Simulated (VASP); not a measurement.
A run of VASP 6.6.1 is set up as follows.

INCAR

```
SYSTEM = Li3Ag
PREC     = Accurate       ! precision mode
ENCUT    = 520            ! plane-wave cutoff, eV
EDIFF    = 1E-6           ! SCF threshold, eV
ISMEAR   = 1              ! smearing method
SIGMA    = 0.15           ! smearing width, eV
LREAL    = .False.        ! projectors in reciprocal space
LASPH    = .True.         ! aspherical terms in the spheres
NELM     = 60             ! most SCF steps
ALGO     = Normal         ! electronic algorithm
ISIF     = 2              ! what is computed and relaxed
LWAVE    = .False.        ! write WAVECAR
LCHARG   = .False.        ! write CHGCAR
GGA      = PS             ! functional
NBANDS   = 18             ! bands
```

File KPOINTS:

```
regular mesh
0
Gamma
  6 6 6
  0 0 0
```

File POSCAR:

```
Li3Ag
1.0
    4.0104478084      0.0000000000      0.0000000000
    2.0052239042      3.4731496826      0.0000000000
    2.0052239042      1.1577165609      3.2745169235
Li Ag
3 1
Direct
    0.2500000000      0.2500000000      0.2500000000
    0.7500000000      0.7500000000      0.7500000000
    0.5000000000      0.5000000000      0.5000000000
    0.0000000000      0.0000000000      0.0000000000
```

Potentials or basis: VASP PAW PBE potentials, release 64 (Li_sv, Ag).

Run with:

```bash
$ cat potpaw_PBE.64/Li_sv/POTCAR potpaw_PBE.64/Ag/POTCAR > POTCAR
$ mpirun -np 1 vasp_std > vasp.out
```

(1) Estimate the band gap on the k mesh.

## Answers

(1) zero (bands 10 and 11 overlap by 5.42 eV).

The PBEsol single point behind this (4 atoms in its input) took 21 s of wall time on one MPI rank of Intel Xeon 8259CL. The host was shared with other jobs.
